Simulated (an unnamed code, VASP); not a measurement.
# Cross-check of Se between VASP and the unnamed code

Wanted: the spread between two codes on one cell, functional and k mesh. The cell comes out of the VASP series on this material, whose earlier steps may have relaxed, scaled or displaced it; both programs get it as it stands.

Calculated with the unnamed code; plane waves, with VASP 6.6.1 beside it; zone-centre phonons at PBE.

## (1) Starting point

Symmetry: P3_221, No. 154, trigonal system. The conventional cell has a = 4.355 Å, b = 4.355 Å, c = 4.949 Å, α = 90.00°, β = 90.00°, γ = 120.00°. Se has 2 Se at 2.41 Å nearest.

## (2) the unnamed code: zone-centre phonons, PBE

The unnamed code runs on its default PAW (the set named soft_2) files.

Second derivatives magnify differences that forces hide, and they need a tight electronic threshold.

input.yaml

```yaml
crystal:
  lattice:
    - [4.355170062, 0.0, 0.0]
    - [-2.177585031, 3.771687911, 0.0]
    - [0.0, 0.0, 4.94945]
  atoms:
    - { symbol: Se, position: [0.2329604053, 0.0, 0.166666667] }
    - { symbol: Se, position: [0.0, 0.2329604053, 0.833333333] }
    - { symbol: Se, position: [0.7670395947, 0.7670395947, 0.5] }
hamiltonian:
  xc: pbe
  pseudopotentials: { kind: paw }
kpoints:
  mp_grid: { grid: [10, 10, 8] }
scf:
  occupations: { method: fixed }
phonons:
  method: dfpt
  qpoints: [[0, 0, 0]]
  dielectric: true
  rigid_motions: translations
```

Command:

```bash
$ dft run input.yaml --threads 4 --pin off --max-ram 9216MiB --backend cpu --events-out ev --progress --plain --runs-dir out
```

Numbers of over 12 decimals in the logs are rounded to 6 here.

Log:

```text
Engine: dft, aarch64-unknown-linux-gnu
Pseudopotentials: kind: paw
Pseudopotential: Se, paw, valence charge 16, recommended cutoff 420 eV (normal), Se.paw
Functional definition: PBE
  parameter kappa = 0.804
  parameter beta = 0.066725
  exchange = pbe_x(kappa = kappa, mu = beta*pi^2/3)
  correlation = pbe_c(beta = beta)
Crystal: 3 atoms, lattice volume = 81.301 Å³
Basis set: ecut = 420 eV, 1583 PW (Γ), exchange–correlation on 60×60×72 points (8 copies of the dense FFT grid, shifted against one another)
Bands: 29, of which v1, the nominal top of the filled ones, is band 24 counted from 1 (23 counted from 0)
Symmetry: 6 space group operations
k-points: 404 of 800 (irreducible under 1 space group operation, time reversal used)
Non-local potential: Se, projectors of the file, l = 0: 2, l = 1: 2, l = 2: 3, l = 3: 1
PAW form: soft (Blöchl's): semilocal exchange-correlation on the pseudo side does not see the compensation charge
PAW one-centre angular grid: Se, 590 points (default); XC on 64 Gauss nodes
Initial density: superposition of atomic densities (neutral atoms: chi_scale 0, normalization atom), corrected by the library's trained network
Initial wavefunctions: pseudopotential atomic-orbital guess
Functional: x = pbe(κ = 0.804, μ = 0.219515), c = pbe(β = 0.066725)
SCF iter   1: F=—  HF=-16407.211113 eV  |F-HF|=—  |Δ(HF+E_count)|=         —  Δρ=1.35e-3  dr2=1.13e-3  ethr=1.77e-3  ⟨swp⟩=4.8  Hψ=42537  notcnv=0  defer=1037
preconditioner: auto → Resta (q_TF=auto, 2.499 Å⁻¹)  ε∞=3.9  [insulator: Δε(μ)=0.993 eV  Ē_g=10.326 eV  n_scr=20 (ndim 8)  ℏωp=17.5 eV  f_vac=0.085  ε∞_Penn≈3.9]
SCF iter   2: F=—  HF=-16407.211394 eV  |F-HF|=—  |Δ(HF+E_count)|=   2.81e-4  Δρ=8.04e-4  dr2=3.93e-4  ethr=2.35e-6  ⟨swp⟩=2.0  Hψ=25452  notcnv=0  defer=1212
SCF iter   3: F=—  HF=-16407.211752 eV  |F-HF|=—  |Δ(HF+E_count)|=   3.58e-4  Δρ=2.14e-4  dr2=3.44e-5  ethr=8.19e-7  ⟨swp⟩=3.0  Hψ=21816  notcnv=0  defer=1212
SCF iter   4: F=—  HF=-16407.211782 eV  |F-HF|=—  |Δ(HF+E_count)|=   2.95e-5  Δρ=7.39e-5  dr2=2.96e-6  ethr=7.18e-8  ⟨swp⟩=2.0  Hψ=21008  notcnv=0  defer=797
SCF iter   5: F=—  HF=-16407.211785 eV  |F-HF|=—  |Δ(HF+E_count)|=   3.56e-6  Δρ=2.04e-5  dr2=4.46e-7  ethr=6.17e-9  ⟨swp⟩=2.0  Hψ=21008  notcnv=0  defer=404
SCF iter   6: F=—  HF=-16407.211785 eV  |F-HF|=—  |Δ(HF+E_count)|=   2.10e-7  Δρ=6.02e-6  dr2=3.53e-8  ethr=9.29e-10  ⟨swp⟩=2.0  Hψ=21008  notcnv=0  defer=404
SCF iter   7: F=—  HF=-16407.211785 eV  |F-HF|=—  |Δ(HF+E_count)|=   6.27e-9  Δρ=1.68e-6  dr2=2.32e-9  ethr=7.35e-11  ⟨swp⟩=2.0  Hψ=21008  notcnv=0  defer=404
SCF iter   8: F=-16407.211785 eV  HF=-16407.211785 eV  |F-HF|=3.27e-11  |Δ(HF+E_count)|=  3.64e-10  Δρ=2.12e-7  dr2=3.83e-11  ethr=1.00e-12  ⟨swp⟩=9.7  Hψ=81939  notcnv=0
SCF 1 converged in 8 iterations: F = -16407.211785 eV  dr2 = 3.83e-11
  greatest PAW one-centre occupation: 1.000 electrons in one spin orbital (limit 2), on the Se atom at site 0 (counted from 0), in its partial waves of l = 2
NSCF: frozen V_eff on 2 k-points
DFPT response loops at Γ: preconditioner auto → Resta (q_TF=auto, 2.499 Å⁻¹)  ε∞=7.8 (no band partly filled); β = 1.00, the filter's whole step (`scf.mixing.beta` (0.50) is not read by the response loops at its default; to damp them type it under 1.00, their step now; it binds the ground state too); Broyden in place of MSR1
── the response to a field inside a basis, on 10×10×8 k-points: an SCF that follows is theirs, and a resumed run solves both again ──
Bands: 25, of which v1, the nominal top of the filled ones, is band 24 counted from 1 (23 counted from 0)
k-points: 220 of 800 (irreducible under 2 space group operations, time reversal used)
Initial density: handed on by an earlier stage of this run
Initial wavefunctions: pseudopotential atomic-orbital guess (no wavefunctions were taken with the density)
Eigensolver: Dense (220 Hₖ)
SCF iter   1: F=—  HF=-16407.205085 eV  |F-HF|=—  |Δ(HF+E_count)|=         —  Δρ=6.50e-5  dr2=9.11e-7  ethr=1.00e-1
preconditioner: auto → Resta (q_TF=auto, 2.499 Å⁻¹)  ε∞=5.7  [insulator: Δε(μ)=1.050 eV  Ē_g=8.022 eV  n_scr=20 (ndim 8)  ℏωp=17.5 eV  f_vac=0.085  ε∞_Penn≈5.7]
SCF iter   2: F=—  HF=-16407.205089 eV  |F-HF|=—  |Δ(HF+E_count)|=   3.57e-6  Δρ=3.80e-5  dr2=3.92e-7  ethr=1.90e-9
SCF iter   3: F=-16407.205090 eV  HF=-16407.205090 eV  |F-HF|=1.76e-7  |Δ(HF+E_count)|=   1.59e-6  Δρ=1.27e-5  dr2=7.17e-8  ethr=8.17e-10
SCF 1 converged in 3 iterations: F = -16407.205090 eV  dr2 = 7.17e-8
  greatest PAW one-centre occupation: 1.000 electrons in one spin orbital (limit 2), on the Se atom at site 1 (counted from 0), in its partial waves of l = 2
DFPT response loops at Γ: preconditioner auto → Resta (q_TF=auto, 2.499 Å⁻¹)  ε∞=7.6 (no band partly filled); β = 1.00, the filter's whole step (`scf.mixing.beta` (0.50) is not read by the response loops at its default; to damp them type it under 1.00, their step now; it binds the ground state too); Broyden in place of MSR1
WARN: field response: ε∞ stands inside a basis, on 10×10×8 points; the force constants stand on the 10×10×8 k-mesh, whose period is 12.20 times the interband length at k = (0.0000, -0.5000, -0.5000), direct gap 1.677 eV, under 14: take them and everything formed from them as unconverged, and compare with a denser kpoints.mp_grid
SCF converged after 8 iterations
Free energy (F): -16407.211785 eV
Harris-Foulkes:  -16407.211785 eV  (|F-HF|=3.27e-11)
Internal energy: -16407.211785 eV  (E = F + TS)
E sigma→0 (E₀):  -16407.211785 eV
Fermi energy:    6.988343 eV
--- Per-component energies (eV) ---
  E_band       = -1222.159975
  E_kinetic    = 351.003044
  E_local      = -7653.191429  (includes V_loc(G=0)·N_el)
  E_nonlocal   = -1783.157858
  E_hartree    = 3751.242667
  E_xc         = -310.628323
  E_vxc        = -291.743528  (∫ρ·V_xc dr)
  E_paw        = -5736.022469  (= ΣΔE_a)
  E_vpaw       = 652.445970  (= ΣTr[D̂ρ^β])
  E_aug_tail   = -0.001785  (compensation charges beyond the density's cutoff)
  E_ewald      = -5026.455632
  E_smearing   = -0.000000  (= −TS)
  E_closure    = -0.000000  (closes the sum)
  Σ components = -16407.211785   (vs F -16407.211785, Δ=0.00e0)
--- Band table (eV; the first three rows and the last of 404) ---
  k-point 0: bands = [... 20 lower, 3.2308, 4.9821, 4.9821, 6.5055, 8.7100, 8.7100, 8.9012, 13.2682, ... 1 higher]
  k-point 1: bands = [... 20 lower, 3.4210, 4.9361, 5.1698, 6.4010, 8.5638, 8.6034, 8.7467, 13.6400, ... 1 higher]
  k-point 2: bands = [... 20 lower, 3.5620, 5.0056, 5.4603, 6.1175, 8.2552, 8.3970, 8.4293, 13.6651, ... 1 higher]
  k-point 403: bands = [... 20 lower, 2.7628, 4.9368, 5.5455, 6.9883, 8.6656, 9.6040, 9.7627, 13.2617, ... 1 higher]
--- Phonons (Γ-DFPT): 3 representative perturbations + reference, on 404 of 800 k-points (Σ response iterations 10) ---
  k mesh reduced under 1 symmetry operation, with k and −k counted as one. Each operation leaves every solved perturbation unchanged. A smaller set is not considered because the run solves the response to a homogeneous field
  ASR residual: 5.690e-5 → 0.000e0 eV/Å²; symmetrization residual: 1.918e-5 eV/Å²
  ASR residual per site (eV/Å²): 5.69e-5 5.67e-5 5.67e-5
  Γ frequencies (cm⁻¹): 0.00 0.00 0.00 106.16 135.80 135.80 214.54 215.73 215.73
  ε∞ (high-frequency dielectric tensor):
       10.587254     0.000000     0.000000
        0.000000    10.587254     0.000000
        0.000000     0.000000    15.355395
  ε⁰ (static dielectric tensor: ions relaxed, cell fixed):
       12.190756     0.000000     0.000000
        0.000000    12.190756     0.000000
        0.000000     0.000000    17.285015
  ε⁰ − ε∞ (ionic part):
        1.603502     0.000000     0.000000
        0.000000     1.603502     0.000000
        0.000000     0.000000     1.929620
  softest optical mode at Γ: 106.16 cm⁻¹; the repairs (sum rule, projections) moved no ω² at Γ by more than (0.90 cm⁻¹)²
  Born effective charges Z* (e; rows j = field, columns β = displacement):
    site 0:
         1.06737    0.00000    0.00000
         0.00000   -1.06737   -0.55224
         0.00000   -0.97251   -0.00000
    site 1:
        -0.53368   -0.92437    0.47825
        -0.92437    0.53368    0.27612
         0.84222    0.48625   -0.00000
    site 2:
        -0.53368    0.92437   -0.47825
         0.92437    0.53368    0.27612
        -0.84222    0.48625   -0.00000
  Z* charge neutrality: 7.358e-3 e pre-enforcement
  solved inside a basis spanned on kpoints, on 10×10×8 k-points, its susceptibility summed on 14×14×12: ε∞ is read to err by 4.9e-2, Z* by 2.2e-2 e (field_mesh: kpoints solves on kpoints); Z* is corrected for what the basis lacks
  optical modes at Γ without the LO–TO term, one row a degenerate level:
      ω (cm⁻¹)  modes    IR ((D/Å)²/amu)
        106.16      1             0.8289
        135.80      2             2.2482
        214.54      1             0.0000
        215.73      2             0.0160
  optical modes at Γ + LO–TO along q̂ = [1.0000, 0.0000, 0.0000]:
      ω (cm⁻¹)  modes    IR ((D/Å)²/amu)
        106.16      1             0.8289
        135.80      1             1.1241
[...]
optical modes at Γ + LO–TO along q̂ = [0.0000, 1.0000, 0.0000]:
      ω (cm⁻¹)  modes    IR ((D/Å)²/amu)
[...]
145.69      1             1.1223
        214.54      1             0.0000
        215.73      1             0.0080
        215.78      1             0.0099
  optical modes at Γ + LO–TO along q̂ = [0.0000, 0.0000, 1.0000]:
      ω (cm⁻¹)  modes    IR ((D/Å)²/amu)
        112.63      1             0.8289
        135.80      2             2.2482
        214.54      1             0.0000
        215.73      2             0.0160
--- Phonons (arbitrary-q DFPT): 1 explicit q-point ---
  q = [0, 0, 0] (of the zone-centre solve; hermiticity 3.69e-6, symmetrization 2.35e-6): -0.00 -0.00 -0.00 106.16 135.80 135.80 214.54 215.73 215.73
  sum rule: each row above includes the acoustic sum rule's correction from the zone centre's row sums; it moved no ω² by more than (0.46 cm⁻¹)²
```

The job ended after 4.2 min (4 threads of Arm Neoverse V1, shared host; peak memory 3.7 GiB).

In the SCF lines HF is the Harris–Foulkes energy and dr2 the Hartree energy of the density residual, in eV; the loop may stop once dr2 is under the threshold and the program's other checks hold. Hψ counts applications of the Hamiltonian.

[end of part 1 of 3]

[Lines on the potential files, build, host, timing and source positions are cut from VASP's logs without a mark.]

[Logs are printed without paths, hosts, clocks, repeated set-up lines and the standing remarks that a program may print on its own settings, such as how far it seeks lower states.]

[Hosts, paths, dates, database ids (printed as entryN), source tags and the programs' standing remarks are cut or masked in the printed files.]
